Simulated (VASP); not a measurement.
# LuPd (Pm-3m) in VASP: a series of runs

Runs on LuPd. Level: r2SCAN. Tasks: single point, relaxation of cell and atoms.

All numbers are computed with VASP 6.6.1; they aren't measurements. Logs are shortened: lines on timing, memory, paths and dates and some standing lists are left out, and cuts for length are marked.

## 1. The cell of the first run

It takes space group Pm-3m (No. 221, cubic). Conventional cell: a = 3.417 Å, b = 3.417 Å, c = 3.417 Å, α = 90.00°, β = 90.00°, γ = 90.00°. Within 3.9 Å of Lu (site symmetry m-3m) lie 8 Pd at 2.96 Å and 6 Lu at 3.42 Å. Within 3.9 Å of Pd (site symmetry m-3m) lie 8 Lu at 2.96 Å and 6 Pd at 3.42 Å.

## 2. Single point, r2SCAN

POSCAR reads:

```
LuPd
1.0
    3.4171946300      0.0000000000      0.0000000000
    0.0000000000      3.4171946300      0.0000000000
    0.0000000000      0.0000000000      3.4171946300
Lu Pd
1 1
Direct
    0.0000000000      0.0000000000      0.0000000000
    0.5000000000      0.5000000000      0.5000000000
```

INCAR.step1 reads:

```
SYSTEM = LuPd
  PREC = Accurate
  ENCUT = 520
  ISMEAR = -1
  SIGMA = 0.1
  LREAL = .FALSE.
  LASPH = .TRUE.
  NELM = 80
  NBANDS = 24
  GGA = PE
  ALGO = Normal
  EDIFF = 1E-4
  LWAVE = .TRUE.
  LCHARG = .FALSE.
```

INCAR.step2 reads:

```
SYSTEM = LuPd
  PREC = Accurate
  ENCUT = 520
  EDIFF = 1E-6
  ISMEAR = -1
  SIGMA = 0.1
  LREAL = .FALSE.
  LASPH = .TRUE.
  NELM = 80
  ALGO = Normal
  ISIF = 2
  LWAVE = .FALSE.
  LCHARG = .FALSE.
  METAGGA = R2SCAN
  LMIXTAU = .TRUE.
  NBANDS = 24
  ISTART = 1
```

KPOINTS reads:

```
Automatic mesh
0
G
  10 10 10
  0 0 0
```

Potentials or basis: VASP PAW PBE potentials, release 64 (Lu, Pd).

On the command line:

```
$ cat potpaw_PBE.64/Lu/POTCAR potpaw_PBE.64/Pd/POTCAR > POTCAR
$ cp INCAR.step1 INCAR
$ mpirun -np 1 vasp_std > vasp.out
$ cp INCAR.step2 INCAR
$ mpirun -np 1 vasp_std > vasp.out
```

OUTCAR:

```text
SYSTEM = LuPd
   PREC = Accurate
   ENCUT = 520
   EDIFF = 1E-6
   ISMEAR = -1
   LREAL = .FALSE.
   LASPH = .TRUE.
   NELM = 80
   ISIF = 2
   METAGGA = R2SCAN
   ISTART = 1

 ion  position               nearest neighbor table
   1  0.000  0.000  0.000-   2 2.96   2 2.96   2 2.96   2 2.96   2 2.96   2 2.96   2 2.96   2 2.96

   2  0.500  0.500  0.500-   1 2.96   1 2.96   1 2.96   1 2.96   1 2.96   1 2.96   1 2.96   1 2.96

  LATTYP: Found a simple cubic cell.
 ALAT       =     3.4171946300

  Lattice vectors:

 A1 = (   3.4171946300,   0.0000000000,   0.0000000000)
 A2 = (   0.0000000000,   3.4171946300,   0.0000000000)
 A3 = (   0.0000000000,   0.0000000000,   3.4171946300)

Analysis of symmetry for initial positions (statically):
=====================================================================
 Subroutine PRICEL returns:
 Original cell was already a primitive cell.

 Routine SETGRP: Setting up the symmetry group for a
 simple cubic supercell.

 Subroutine GETGRP returns: Found 48 space group operations
 (whereof 48 operations were pure point group operations)
 out of a pool of 48 trial point group operations.

The static configuration has the point symmetry O_h .

Analysis of symmetry for dynamics (positions and initial velocities):
=====================================================================
 Subroutine PRICEL returns:
 Original cell was already a primitive cell.

 Routine SETGRP: Setting up the symmetry group for a
 simple cubic supercell.

 Subroutine GETGRP returns: Found 48 space group operations
 (whereof 48 operations were pure point group operations)
 out of a pool of 48 trial point group operations.

The dynamic configuration has the point symmetry O_h .

 Subroutine INISYM returns: Found 48 space group operations
 (whereof 48 operations are pure point group operations),
 and found     1 'primitive' translations

----------------------------------------------------------------------------------------

                                     Primitive cell

  volume of cell :      39.9033

  direct lattice vectors                    reciprocal lattice vectors
     3.417194630  0.000000000  0.000000000     0.292637707  0.000000000  0.000000000
     0.000000000  3.417194630  0.000000000     0.000000000  0.292637707  0.000000000
     0.000000000  0.000000000  3.417194630     0.000000000  0.000000000  0.292637707

  length of vectors
     3.417194630  3.417194630  3.417194630     0.292637707  0.292637707  0.292637707

  position of ions in fractional coordinates (direct lattice)
     0.000000000  0.000000000  0.000000000
     0.500000000  0.500000000  0.500000000

  ion indices of the primitive-cell ions
   primitive index   ion index
                 1           1
                 2           2

----------------------------------------------------------------------------------------

 KPOINTS: Automatic mesh

Automatic generation of k-mesh.
 Grid dimensions read from file:
 generate k-points for:   10   10   10

 Generating k-lattice:

  Cartesian coordinates                     Fractional coordinates (reciprocal lattice)
     0.029263771  0.000000000  0.000000000     0.100000000  0.000000000  0.000000000
     0.000000000  0.029263771  0.000000000     0.000000000  0.100000000  0.000000000
     0.000000000  0.000000000  0.029263771     0.000000000  0.000000000  0.100000000

  Length of vectors
     0.029263771  0.029263771  0.029263771

  Shift w.r.t. Gamma in fractional coordinates (k-lattice)
     0.000000000  0.000000000  0.000000000

 Subroutine IBZKPT returns following result:
 ===========================================

 Found     56 irreducible k-points:

 Following reciprocal coordinates:
            Coordinates               Weight
  0.000000  0.000000  0.000000      1.000000
  0.100000  0.000000  0.000000      6.000000
  0.200000  0.000000  0.000000      6.000000
  0.300000  0.000000  0.000000      6.000000
  0.400000  0.000000  0.000000      6.000000
  0.500000  0.000000  0.000000      3.000000
[... 16 lines left out ...]
  0.200000  0.100000  0.100000     24.000000
  0.300000  0.100000  0.100000     24.000000
 [... further k-points ...]
   k-points           NKPTS =     56   k-points in BZ     NKDIM =     56   number of bands    NBANDS=     24
   number of dos      NEDOS =    301   number of ions     NIONS =      2
   total plane-waves  NPLWV =  21952
   dimension x,y,z NGX =    28 NGY =   28 NGZ =   28
   dimension x,y,z NGXF=    56 NGYF=   56 NGZF=   56
   ions per type =               1   1
   NGX,Y,Z   is equivalent  to a cutoff of  13.62, 13.62, 13.62 a.u.
   NGXF,Y,Z  is equivalent  to a cutoff of  27.24, 27.24, 27.24 a.u.
 SYSTEM =  LuPd
   PREC   = accura    normal or accurate (medium, high low for compatibility)
   ISTART =      1    job   : 0-new  1-cont  2-samecut
   ICHARG =      0    charge: 1-file 2-atom 10-const
   ISPIN  =      1    spin polarized calculation?
   LNONCOLLINEAR =      F non collinear calculations
   LSORBIT =      F    spin-orbit coupling
   LASPH  =      T    aspherical Exc in radial PAW
   ENCUT  =  520.0 eV  38.22 Ry    6.18 a.u.   6.35  6.35  6.35*2*pi/ulx,y,z
   NELM   =     80;   NELMIN=  2; NELMDL=  0     # of ELM steps
   EDIFF  = 0.1E-05   stopping-criterion for ELM
   LREAL  =      F    real-space projection
   EDIFFG = 0.1E-04   stopping-criterion for IOM
   NSW    =      0    number of steps for IOM
   IBRION =     -1    ionic relax: 0-MD 1-quasi-New 2-CG
   NFREE  =      0    steps in history (QN), initial steepest desc. (CG)
   ISIF   =      2    stress and relaxation
   ISYM   =      2    0-nonsym 1-usesym 2-fastsym
   POTIM  = 0.5000    time-step for ionic-motion
   TEBEG  =    0.0;   TEEND  =   0.0 temperature during run
   PSTRESS=    0.0 pullay stress
   NELECT =      35.0000    total number of electrons
   NUPDOWN=      -1.0000    fix difference up-down
   EMIN   =  10.00;   EMAX   =-10.00  energy-range for DOS
   EFERMI =   0.00;   METHOD = LEGACY
   ISMEAR =    -1;   SIGMA  =   0.10  broadening in eV -4-tet -1-fermi 0-gaus
   EFERMI_NEDOS =   21; number of points for ismear=-14 and -15
   IALGO  =     38    algorithm
   IMIX   =      4    mixing-type and parameters
     AMIX     =   0.40;   BMIX     =  1.00
     AMIX_MAG =   1.60;   BMIX_MAG =  1.00
  volume/ion in A,a.u.               =      19.95       134.64
  Fermi-wavevector in a.u.,A,eV,Ry     =   1.567092  2.961374 33.412875  2.455777
  Thomas-Fermi vector in A             =   2.669323
   LORBIT       =      0    0 simple, 1 ext, 2 COOP (PROOUT), +10 PAW based schemes
   METAGGA = R2SCAN    functional components
   LHFCALC =     F    Hartree Fock is set to
   AEXX    =    0.0000 exact exchange contribution
   IVDW    =     0    specifies the selected vdW correction
   LEPSILON=     F    determine dielectric tensor
   LRPA    =     F    only Hartree local field effects (RPA)
 non-spin polarized calculation
  energy-cutoff  :      520.00
  volume of cell :       39.90
 maximum number of plane-waves:      1108
 NGX is ok and might be reduce to    28
   NGX = 13   NGY = 13   NGZ = 13

 number of electron      35.0000007 magnetization

 Free energy of the ion-electron system (eV)
  ---------------------------------------------------
  ext. energy  EPLUGINS =         0.00000000
  ---------------------------------------------------
  free energy    TOTEN  =       -62.92666261 eV

  energy without entropy =      -62.88253272  energy(sigma->0) =      -62.90459766

 E-fermi :   5.8138     XC(G=0): -13.0951

 val. band max:        5.7896820320   @ k =   0.5000   0.4000   0.3000
 cond. band min:       5.8304016882   @ k =   0.5000   0.4000   0.1000
 fundamental gap:      0.0407196562
 Fermi energy:         5.8138134244

 k-point     1 :       0.0000    0.0000    0.0000
  band No.  band energies     occupation
      1     -52.2826      2.00000
      2     -22.1745      2.00000
      3     -22.1745      2.00000
      4     -22.1745      2.00000
      5      -1.5991      2.00000
      6       0.5248      2.00000
[... 16 lines left out ...]
     23      13.3392      0.00000
     24      13.3392      0.00000

 k-point     2 :       0.1000    0.0000    0.0000
  band No.  band energies     occupation
      1     -52.2814      2.00000
      2     -22.2055      2.00000
      3     -22.1725      2.00000
      4     -22.1725      2.00000
      5      -1.4083      2.00000
      6       0.4949      2.00000
[... 16 lines left out ...]
     23      12.7713      0.00000
     24      14.3882      0.00000

 k-point     3 :       0.2000    0.0000    0.0000
  band No.  band energies     occupation
      1     -52.2783      2.00000
      2     -22.2856      2.00000
      3     -22.1672      2.00000
      4     -22.1672      2.00000
      5      -0.8589      2.00000
      6       0.4420      2.00000
[... 16 lines left out ...]
     23      11.9094      0.00000
     24      16.0273      0.00000

 k-point     4 :       0.3000    0.0000    0.0000
  band No.  band energies     occupation
      1     -52.2744      2.00000
      2     -22.3829      2.00000
      3     -22.1606      2.00000
      4     -22.1606      2.00000
      5      -0.0269      2.00000
      6       0.3999      2.00000
[... 16 lines left out ...]
     23      11.8228      0.00000
     24      17.7843      0.00000

 k-point     5 :       0.4000    0.0000    0.0000
  band No.  band energies     occupation
      1     -52.2713      2.00000
      2     -22.4602      2.00000
      3     -22.1553      2.00000
      4     -22.1553      2.00000
      5       0.3752      2.00000
      6       0.4800      2.00000
[... 16 lines left out ...]
     23      12.4406      0.00000
     24      18.6888      0.00000

 k-point     6 :       0.5000    0.0000    0.0000
  band No.  band energies     occupation
      1     -52.2701      2.00000
      2     -22.4894      2.00000
      3     -22.1533      2.00000
      4     -22.1533      2.00000
      5       0.3672      2.00000
      6       0.4793      2.00000
[... 16 lines left out ...]
     23      12.8732      0.00000
     24      18.5588      0.00000
[... 379 lines left out ...]
 k-point    21 :       0.5000    0.5000    0.0000
  band No.  band energies     occupation
      1     -52.2587      2.00000
      2     -22.4371      2.00000
      3     -22.4371      2.00000
      4     -22.1217      2.00000
      5       0.4963      2.00000
      6       0.4963      2.00000
[... 16 lines left out ...]
     23      12.9334      0.00000
     24      14.8973      0.00000

 k-point    22 :       0.1000    0.1000    0.1000
  band No.  band energies     occupation
      1     -52.2790      2.00000
      2     -22.2060      2.00000
      3     -22.1982      2.00000
      4     -22.1982      2.00000
      5      -1.0429      2.00000
      6       0.4926      2.00000
[... 16 lines left out ...]
     23      14.3171      0.00000
     24      14.3171      0.00000

 k-point    23 :       0.2000    0.1000    0.1000
  band No.  band energies     occupation
      1     -52.2760      2.00000
      2     -22.2799      2.00000
      3     -22.1959      2.00000
      4     -22.1928      2.00000
      5      -0.5296      2.00000
      6       0.4544      2.00000
[... 16 lines left out ...]
     23      13.3312      0.00000
     24      15.4957      0.00000

 k-point    24 :       0.3000    0.1000    0.1000
  band No.  band energies     occupation
      1     -52.2722      2.00000
      2     -22.3752      2.00000
      3     -22.1874      2.00000
      4     -22.1860      2.00000
      5       0.2153      2.00000
      6       0.4213      2.00000
[... 16 lines left out ...]
     23      12.6717      0.00000
     24      16.5555      0.00000

 [... further k-points ...]
[... 5 lines left out ...]
  --------------------------------------------------------------------------------------
  -------------------------------------------------------------------------------------
  Total        0.1464400      0.1464400      0.1464400      0.0000000      0.0000000      0.0000000
  in kB        5.8797823      5.8797823      5.8797823      0.0000000      0.0000000      0.0000000
  external PRESSURE =       5.8797823 kB  Pullay stress =       0.0000000 kB

 VOLUME and BASIS-vectors are now :
 -----------------------------------------------------------------------------
  energy-cutoff  :      520.00
  volume of cell :       39.90
      direct lattice vectors                 reciprocal lattice vectors
     3.417194630  0.000000000  0.000000000     0.292637707  0.000000000  0.000000000
     0.000000000  3.417194630  0.000000000     0.000000000  0.292637707  0.000000000
     0.000000000  0.000000000  3.417194630     0.000000000  0.000000000  0.292637707

 POSITION                                       TOTAL-FORCE (eV/Angst)
 -----------------------------------------------------------------------------------
      0.00000      0.00000      0.00000         0.000000      0.000000      0.000000
      1.70860      1.70860      1.70860         0.000000      0.000000      0.000000
 -----------------------------------------------------------------------------------
    total drift:                               -0.000000      0.000000      0.000000

  FREE ENERGIE OF THE ION-ELECTRON SYSTEM (eV)
  ---------------------------------------------------
  free  energy   TOTEN  =       -62.9266626081 eV

  energy  without entropy=      -62.8825327173  energy(sigma->0) =      -62.90459766
```

Wall time 2.1 min (1 thread of Intel Xeon Platinum 8559C (Emerald Rapids), shared host); peak memory 0.22 GiB.

What came out:

```
Free energy            : -62.9267 eV
Pressure               : 0.6 GPa
Band gap on the k mesh : zero (an odd number of electrons rules out a gap without spin polarisation)
```

Levels at points of the mesh, in eV from the Fermi level:
| k point | band 15 | band 16 | band 17 | band 18 | band 19 | band 20 |
| --- | --- | --- | --- | --- | --- | --- |
| (0.00, 0.00, 0.00) | -3.05 | -3.05 | -3.05 | 1.90 | 1.90 | 6.11 |
| (0.50, 0.00, 0.00) | -3.19 | -3.19 | -2.74 | -0.97 | 0.62 | 2.46 |
| (0.50, 0.50, 0.00) | -3.78 | -2.21 | -0.81 | 0.79 | 0.79 | 2.35 |
| (0.50, 0.50, 0.50) | -2.17 | -2.17 | -1.26 | -1.26 | -1.26 | 4.62 |

Caveat: the PAW data sets were made with another functional, which shifts forces and pressure a little; spin-orbit coupling is left out, which moves the levels of the heavy elements.

[end of part 1 of 2]

The gap in the log of VASP goes by the Fermi energy; the results here count the filled bands.